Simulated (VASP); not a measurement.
# LiTi2O4 (Fd-3m) in VASP: electric field gradients with PBEsol+U

Aim: the electric field gradients of LiTi2O4 with PBEsol+U.

Program: VASP 6.6.1. These are calculated values, not measurements. Logs are shortened: lines on timing, memory, paths and dates and some standing lists are left out, and cuts for length are marked.

### Step 1. The cell of the first run

Symmetry: Fd-3m, No. 227, cubic system. The conventional cell has a = 8.391 Å, b = 8.391 Å, c = 8.391 Å, α = 90.00°, β = 90.00°, γ = 90.00°. Within 2.6 Å of Ti (site symmetry -3m) lie 6 O at 2.00 Å. O (site symmetry 3m) has 1 Li at 2.00 Å and 3 Ti at 2.00 Å and 3 O at 2.67 Å within 2.7 Å. Within 2.6 Å of Li (site symmetry -43m) lie 4 O at 2.00 Å.

### Step 2. Electric field gradients, PBEsol+U, collinear spin

INCAR reads:

```
SYSTEM = LiTi2O4
  ALGO = Normal
  EDIFF = 1E-8
  ENCUT = 520
  GGA = PS
  ISIF = 2
  ISMEAR = -1
  ISPIN = 2
  LASPH = .TRUE.
  LCHARG = .FALSE.
  LDAU = .TRUE.
  LDAUJ = 0 0 0
  LDAUL = 2 -1 -1
  LDAUPRINT = 1
  LDAUTYPE = 2
  LDAUU = 3 0 0
  LEFG = .TRUE.
  LMAXMIX = 4
  LORBIT = 11
  LREAL = .FALSE.
  LWAVE = .FALSE.
  MAGMOM = 0.5 0.5 0.5 0.5 0 0 0 0 0 0 0 0 0 0
  NBANDS = 68
  NELM = 150
  PREC = Accurate
  SIGMA = 0.02
```

KPOINTS reads:

```
k-points
0
G
  4 4 4
  0 0 0
```

POSCAR reads:

```
LiTi2O4
1.0
    0.0000000000      4.1955000000      4.1955000000
    4.1955000000      0.0000000000      4.1955000000
    4.1955000000      4.1955000000      0.0000000000
Ti O Li
4 8 2
Direct
    0.1250000000      0.6250000000      0.1250000000
    0.1250000000      0.1250000000      0.6250000000
    0.6250000000      0.1250000000      0.1250000000
    0.1250000000      0.1250000000      0.1250000000
    0.3625667533      0.3625667533      0.9122997402
    0.8874332467      0.3377002598      0.8874332467
    0.3625667533      0.3625667533      0.3625667533
    0.3377002598      0.8874332467      0.8874332467
    0.3625667533      0.9122997402      0.3625667533
    0.8874332467      0.8874332467      0.3377002598
    0.9122997402      0.3625667533      0.3625667533
    0.8874332467      0.8874332467      0.8874332467
    0.7500000000      0.7500000000      0.7500000000
    0.5000000000      0.5000000000      0.5000000000
```

Potentials or basis: VASP PAW PBE potentials, release 64 (Ti_sv, O, Li_sv).

Started as:

```sh
$ cat potpaw_PBE.64/Ti_sv/POTCAR potpaw_PBE.64/O/POTCAR potpaw_PBE.64/Li_sv/POTCAR > POTCAR
$ mpirun -np 1 vasp_std > vasp.out
```

OUTCAR:

```text
SYSTEM = LiTi2O4
   EDIFF = 1E-8
   ENCUT = 520
   GGA = PS
   ISIF = 2
   ISMEAR = -1
   ISPIN = 2
   LASPH = .TRUE.
   LORBIT = 11
   LREAL = .FALSE.
   NELM = 150
   PREC = Accurate

 ion  position               nearest neighbor table
   1  0.125  0.625  0.125-   5 2.00   8 2.00  10 2.00  11 2.00   7 2.00  12 2.00
   2  0.125  0.125  0.625-   6 2.00   8 2.00   9 2.00  11 2.00   7 2.00  12 2.00
   3  0.625  0.125  0.125-   5 2.00   6 2.00   9 2.00  10 2.00   7 2.00  12 2.00
   4  0.125  0.125  0.125-   5 2.00   6 2.00   8 2.00   9 2.00  10 2.00  11 2.00
   5  0.363  0.363  0.912-  14 2.00   3 2.00   1 2.00   4 2.00
   6  0.887  0.338  0.887-  13 2.00   3 2.00   2 2.00   4 2.00
   7  0.363  0.363  0.363-  14 2.00   3 2.00   1 2.00   2 2.00
   8  0.338  0.887  0.887-  13 2.00   2 2.00   1 2.00   4 2.00
   9  0.363  0.912  0.363-  14 2.00   3 2.00   2 2.00   4 2.00
  10  0.887  0.887  0.338-  13 2.00   3 2.00   1 2.00   4 2.00
  11  0.912  0.363  0.363-  14 2.00   2 2.00   1 2.00   4 2.00
  12  0.887  0.887  0.887-  13 2.00   3 2.00   1 2.00   2 2.00
  13  0.750  0.750  0.750-  12 2.00   8 2.00  10 2.00   6 2.00
  14  0.500  0.500  0.500-   7 2.00   5 2.00   9 2.00  11 2.00

  LATTYP: Found a face centered cubic cell.
 ALAT       =     8.3910000000

  Lattice vectors:

 A1 = (   0.0000000000,   4.1955000000,   4.1955000000)
 A2 = (   4.1955000000,   0.0000000000,   4.1955000000)
 A3 = (   4.1955000000,   4.1955000000,   0.0000000000)

Analysis of symmetry for initial positions (statically):
=====================================================================
 Subroutine PRICEL returns:
 Original cell was already a primitive cell.

 Routine SETGRP: Setting up the symmetry group for a
 face centered cubic supercell.

 Subroutine GETGRP returns: Found 48 space group operations
 (whereof 24 operations were pure point group operations)
 out of a pool of 48 trial point group operations.

The static configuration has the point symmetry T_d .
 The point group associated with its full space group is O_h .

Analysis of symmetry for dynamics (positions and initial velocities):
=====================================================================
 Subroutine PRICEL returns:
 Original cell was already a primitive cell.

 Routine SETGRP: Setting up the symmetry group for a
 face centered cubic supercell.

 Subroutine GETGRP returns: Found 48 space group operations
 (whereof 24 operations were pure point group operations)
 out of a pool of 48 trial point group operations.

The dynamic configuration has the point symmetry T_d .
 The point group associated with its full space group is O_h .

Analysis of structural, dynamic, and magnetic symmetry:
=====================================================================
 Subroutine PRICEL returns:
 Original cell was already a primitive cell.

 Routine SETGRP: Setting up the symmetry group for a
 face centered cubic supercell.

 Subroutine GETGRP returns: Found 48 space group operations
 (whereof 24 operations were pure point group operations)
 out of a pool of 48 trial point group operations.

The overall configuration has the point symmetry T_d .
 The point group associated with its full space group is O_h .

 Subroutine INISYM returns: Found 48 space group operations
 (whereof 24 operations are pure point group operations),
 and found     1 'primitive' translations

----------------------------------------------------------------------------------------

                                     Primitive cell

  volume of cell :     147.7002

  direct lattice vectors                    reciprocal lattice vectors
[... 1351 lines left out ...]
  --------------------------------------------------------------------------------------
  -------------------------------------------------------------------------------------
  Total        3.4004514      3.4004514      3.4004514      0.0000000      0.0000000      0.0000000
  in kB       36.8863756     36.8863756     36.8863756      0.0000000      0.0000000      0.0000000
  external PRESSURE =      36.8863756 kB  Pullay stress =       0.0000000 kB

 VOLUME and BASIS-vectors are now :
 -----------------------------------------------------------------------------
  energy-cutoff  :      520.00
  volume of cell :      147.70
      direct lattice vectors                 reciprocal lattice vectors
     0.000000000  4.195500000  4.195500000    -0.119175307  0.119175307  0.119175307
     4.195500000  0.000000000  4.195500000     0.119175307 -0.119175307  0.119175307
     4.195500000  4.195500000  0.000000000     0.119175307  0.119175307 -0.119175307

 POSITION                                       TOTAL-FORCE (eV/Angst)
 -----------------------------------------------------------------------------------
      3.14662      1.04888      3.14662         0.000000     -0.000000     -0.000000
      3.14662      3.14662      1.04888         0.000000     -0.000000     -0.000000
      1.04888      3.14662      3.14662         0.000000     -0.000000     -0.000000
      1.04888      1.04888      1.04888         0.000000     -0.000000     -0.000000
      5.34870      5.34870      3.04230        -0.152378     -0.152378      0.152378
      5.14005      7.44645      5.14005         0.152378     -0.152378      0.152378
      3.04230      3.04230      3.04230         0.152378      0.152378      0.152378
      7.44645      5.14005      5.14005        -0.152378      0.152378      0.152378
      5.34870      3.04230      5.34870        -0.152378      0.152378     -0.152378
      5.14005      5.14005      7.44645         0.152378      0.152378     -0.152378
      3.04230      5.34870      5.34870         0.152378     -0.152378     -0.152378
      7.44645      7.44645      7.44645        -0.152378     -0.152378     -0.152378
      6.29325      6.29325      6.29325         0.000000     -0.000000     -0.000000
      4.19550      4.19550      4.19550         0.000000     -0.000000     -0.000000
 -----------------------------------------------------------------------------------
    total drift:                                0.000000      0.000000      0.000000

  FREE ENERGIE OF THE ION-ELECTRON SYSTEM (eV)
  ---------------------------------------------------
  free  energy   TOTEN  =      -111.2667154801 eV

  energy  without entropy=     -111.2620154791  energy(sigma->0) =     -111.26436548

 Electric field gradients (V/A^2)
---------------------------------------------------------------------
 ion       V_xx      V_yy      V_zz      V_xy      V_xz      V_yz
---------------------------------------------------------------------
   1      -0.000     0.000    -0.000    -2.482     2.484    -2.482
   2      -0.000    -0.000     0.000     2.484    -2.482    -2.482
   3       0.000    -0.000    -0.000    -2.482    -2.482     2.484
   4      -0.000    -0.000     0.000     2.484     2.484     2.484
   5       0.000     0.000    -0.001     0.135    -0.137    -0.137
   6       0.000    -0.001     0.000    -0.137     0.135    -0.137
   7       0.000     0.000     0.000     0.136     0.136     0.136
   8      -0.001     0.000     0.000    -0.137    -0.137     0.135
   9       0.000    -0.001     0.000    -0.137     0.135    -0.137
  10       0.000     0.000    -0.001     0.135    -0.137    -0.137
  11      -0.001     0.000     0.000    -0.137    -0.137     0.135
  12       0.000    -0.000     0.000     0.136     0.136     0.136
  13      -0.000    -0.000     0.000    -0.004    -0.004    -0.004
  14      -0.000     0.000     0.000    -0.004    -0.004    -0.004
---------------------------------------------------------------------

 Electric field gradients after diagonalization (V/A^2)
 (convention: |V_zz| > |V_xx| > |V_yy|)
----------------------------------------------------------------------
 ion       V_xx      V_yy      V_zz     asymmetry (V_yy - V_xx)/ V_zz
----------------------------------------------------------------------
   1      -2.484    -2.481     4.965       0.001
   2      -2.484    -2.481     4.965       0.001
   3      -2.484    -2.481     4.965       0.001
   4      -2.484    -2.484     4.967       0.000
   5      -0.139    -0.135     0.273       0.014
   6      -0.139    -0.135     0.273       0.014
   7      -0.136    -0.136     0.272       0.000
   8      -0.139    -0.135     0.273       0.014
   9      -0.139    -0.135     0.273       0.014
  10      -0.139    -0.135     0.273       0.014
  11      -0.139    -0.135     0.273       0.014
  12      -0.136    -0.136     0.272       0.000
  13       0.004     0.004    -0.009       0.000
  14       0.004     0.004    -0.009       0.000
----------------------------------------------------------------------

           NMR quadrupolar parameters

 Cq : quadrupolar parameter    Cq=e*Q*V_zz/h
 eta: asymmetry parameters     (V_yy - V_xx)/ V_zz
 Q  : nuclear electric quadrupole moment in mb (millibarn)
----------------------------------------------------------------------
 ion       Cq(MHz)       eta       Q (mb)
----------------------------------------------------------------------
   1       0.012       0.001       1.000
   2       0.012       0.001       1.000
   3       0.012       0.001       1.000
   4       0.012       0.000       1.000
   5       0.001       0.014       1.000
   6       0.001       0.014       1.000
   7       0.001       0.000       1.000
   8       0.001       0.014       1.000
   9       0.001       0.014       1.000
  10       0.001       0.014       1.000
  11       0.001       0.014       1.000
  12       0.001       0.000       1.000
  13      -0.000       0.000       1.000
  14      -0.000       0.000       1.000
----------------------------------------------------------------------

 total charge

# of ion       s       p       d       tot
------------------------------------------
    1        2.214   6.284   1.754  10.252
    2        2.214   6.284   1.754  10.252
    3        2.214   6.284   1.754  10.252
    4        2.214   6.284   1.754  10.252
    5        1.560   3.500   0.000   5.060
    6        1.560   3.500   0.000   5.060
    7        1.560   3.500   0.000   5.060
    8        1.560   3.500   0.000   5.060
    9        1.560   3.500   0.000   5.060
   10        1.560   3.500   0.000   5.060
   11        1.560   3.500   0.000   5.060
   12        1.560   3.500   0.000   5.060
   13        2.018   0.055   0.000   2.073
   14        2.018   0.055   0.000   2.073
--------------------------------------------------
tot         25.377  53.247   7.015  85.638

 magnetization (x)

# of ion       s       p       d       tot
------------------------------------------
    1        0.004   0.003   0.361   0.368
    2        0.004   0.003   0.361   0.368
    3        0.004   0.003   0.361   0.368
    4        0.004   0.003   0.361   0.368
    5       -0.001  -0.010   0.000  -0.011
    6       -0.001  -0.010   0.000  -0.011
    7       -0.001  -0.010   0.000  -0.011
    8       -0.001  -0.010   0.000  -0.011
    9       -0.001  -0.010   0.000  -0.011
   10       -0.001  -0.010   0.000  -0.011
   11       -0.001  -0.010   0.000  -0.011
   12       -0.001  -0.010   0.000  -0.011
   13       -0.000  -0.000   0.000  -0.000
   14       -0.000  -0.000   0.000  -0.000
--------------------------------------------------
tot          0.009  -0.070   1.444   1.383
```

Wall time 10 min (1 thread of AMD EPYC 7R43 (Zen 3), shared host); peak memory 0.41 GiB.

Results:

* Free energy: -111.2667 eV
* Largest force: 0.264 eV/Å
* Net moment: 1.63 μB per cell
* Site moments: Ti +0.37; O -0.01; Li -0.00 μB
* Largest electric field gradient by atom: Ti +5.0; O +0.3; Li -0.0 V/Å²
* Valence electrons inside the program's atomic spheres: Ti 10.25; O 5.06; Li 2.07

Forces on the atoms (eV/Å):
```
Ti   0.000  0.000  0.000
Ti   0.000  0.000  0.000
Ti   0.000  0.000  0.000
Ti   0.000  0.000  0.000
O   -0.152 -0.152  0.152
O    0.152 -0.152  0.152
O    0.152  0.152  0.152
O   -0.152  0.152  0.152
O   -0.152  0.152 -0.152
O    0.152  0.152 -0.152
O    0.152 -0.152 -0.152
O   -0.152 -0.152 -0.152
Li   0.000  0.000  0.000
Li   0.000  0.000  0.000
```

Electric field gradients, principal values (V/Å²):
| atom | least | middle | greatest (by size) |
| --- | --- | --- | --- |
| 1 Ti | -2.481 | -2.484 | 4.965 |
| 2 Ti | -2.481 | -2.484 | 4.965 |
| 3 Ti | -2.481 | -2.484 | 4.965 |
| 4 Ti | -2.484 | -2.484 | 4.967 |
| 5 O | -0.135 | -0.139 | 0.273 |
| 6 O | -0.135 | -0.139 | 0.273 |
| 7 O | -0.136 | -0.136 | 0.272 |
| 8 O | -0.135 | -0.139 | 0.273 |
| 9 O | -0.135 | -0.139 | 0.273 |
| 10 O | -0.135 | -0.139 | 0.273 |
| 11 O | -0.135 | -0.139 | 0.273 |
| 12 O | -0.136 | -0.136 | 0.272 |
| 13 Li | 0.004 | 0.004 | -0.009 |
| 14 Li | 0.004 | 0.004 | -0.009 |

Eigenvalues of the final occupation matrices:
| site | spin | trace | eigenvalues |
| --- | --- | --- | --- |
| site 1 d | 1 | 1.07 | 0.09 0.21 0.21 0.28 0.28 |
| site 1 d | 2 | 0.71 | 0.08 0.09 0.09 0.23 0.23 |
| site 2 d | 1 | 1.07 | 0.09 0.21 0.21 0.28 0.28 |
| site 2 d | 2 | 0.71 | 0.08 0.09 0.09 0.23 0.23 |
| site 3 d | 1 | 1.07 | 0.09 0.21 0.21 0.28 0.28 |
| site 3 d | 2 | 0.71 | 0.08 0.09 0.09 0.23 0.23 |
| site 4 d | 1 | 1.07 | 0.09 0.21 0.21 0.28 0.28 |
| site 4 d | 2 | 0.71 | 0.08 0.09 0.09 0.23 0.23 |

Caveat: the cutoff is under 1.25 times the usual one of these potentials, so pressure, stress and relaxed cells hold a basis-set (Pulay) error; a moment this small can come from the mesh or the smearing; without QUAD_EFG the Cq values of the log hold for a quadrupole moment of 1 mb, not for the nuclei; the PAW data sets were made with another functional, which shifts forces and pressure a little.
